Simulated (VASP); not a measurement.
# LiH: molecular dynamics with a monitored distance, by stops when the distance exceeds

LiH, Fm-3m (no. 225), 16 atoms in the cell. PBE, molecular dynamics; PAW potentials Li, H (PBE set).

| Stops when the distance exceeds (Å) | Largest distance met (Å) | Steps run | Mean temperature (K) | Time (s) |
|---|---|---|---|---|
| 2.159 | 2.172 | 32 | 644 | 56 |
| 3.259 | 2.324 | 80 | 666 | 140 |

Limits: row 1: 16 fs of 16 atoms are too short for converged averages; the distance is that to the nearest periodic copy, which so small a cell caps; the cell is only 4.7 Å across, so each atom moves in step with near copies of itself; row 2: 40 fs of 16 atoms are too short for converged averages.

## Input of the first row

INCAR:
```
GGA = PE
PREC = Normal
ENCUT = 250
EDIFF = 1E-5
NELMIN = 4
NELM = 60
ALGO = Normal
LREAL = Auto
LASPH = True
ISMEAR = 0
SIGMA = 0.05
ISYM = 0
LWAVE = False
LCHARG = False
IBRION = 0
NSW = 80
POTIM = 0.5
TEBEG = 1000
TEEND = 1000
ISIF = 2
MDALGO = 1
ANDERSEN_PROB = 0.05
RANDOM_SEED = 978216 0 0
VALUE_MAX = 2.159
VALUE_MIN = 1.018
KPAR = 2
```

KPOINTS:
```
k-points
0
Monkhorst-Pack
  2 2 2
```

ICONST:
```
R 1 10 7
```

POSCAR:
```
LiH
1.0
    0.0000000000      4.0735000000      4.0735000000
    4.0735000000      0.0000000000      4.0735000000
    4.0735000000      4.0735000000      0.0000000000
Li H
8 8
Direct
    0.0000000000      0.0000000000      0.0000000000
    0.0000000000      0.0000000000      0.5000000000
    0.0000000000      0.5000000000      0.0000000000
    0.0000000000      0.5000000000      0.5000000000
    0.5000000000      0.0000000000      0.0000000000
    0.5000000000      0.0000000000      0.5000000000
    0.5000000000      0.5000000000      0.0000000000
    0.5000000000      0.5000000000      0.5000000000
    0.2500000000      0.2500000000      0.2500000000
    0.2500000000      0.2500000000      0.7500000000
    0.2500000000      0.7500000000      0.2500000000
    0.2500000000      0.7500000000      0.7500000000
    0.7500000000      0.2500000000      0.2500000000
    0.7500000000      0.2500000000      0.7500000000
    0.7500000000      0.7500000000      0.2500000000
    0.7500000000      0.7500000000      0.7500000000
```

Commands:
```
cat potpaw_PBE.64/Li/POTCAR potpaw_PBE.64/H/POTCAR > POTCAR
mpirun -np 2 vasp_std > vasp.out
```

Changes of the last row against the first:
```
- VALUE_MAX = 2.159
+ VALUE_MAX = 3.259
```

VASP 6.6.1 took 56 s on 2 cores (Intel Xeon 6975P-C (Granite Rapids)), a shared host.
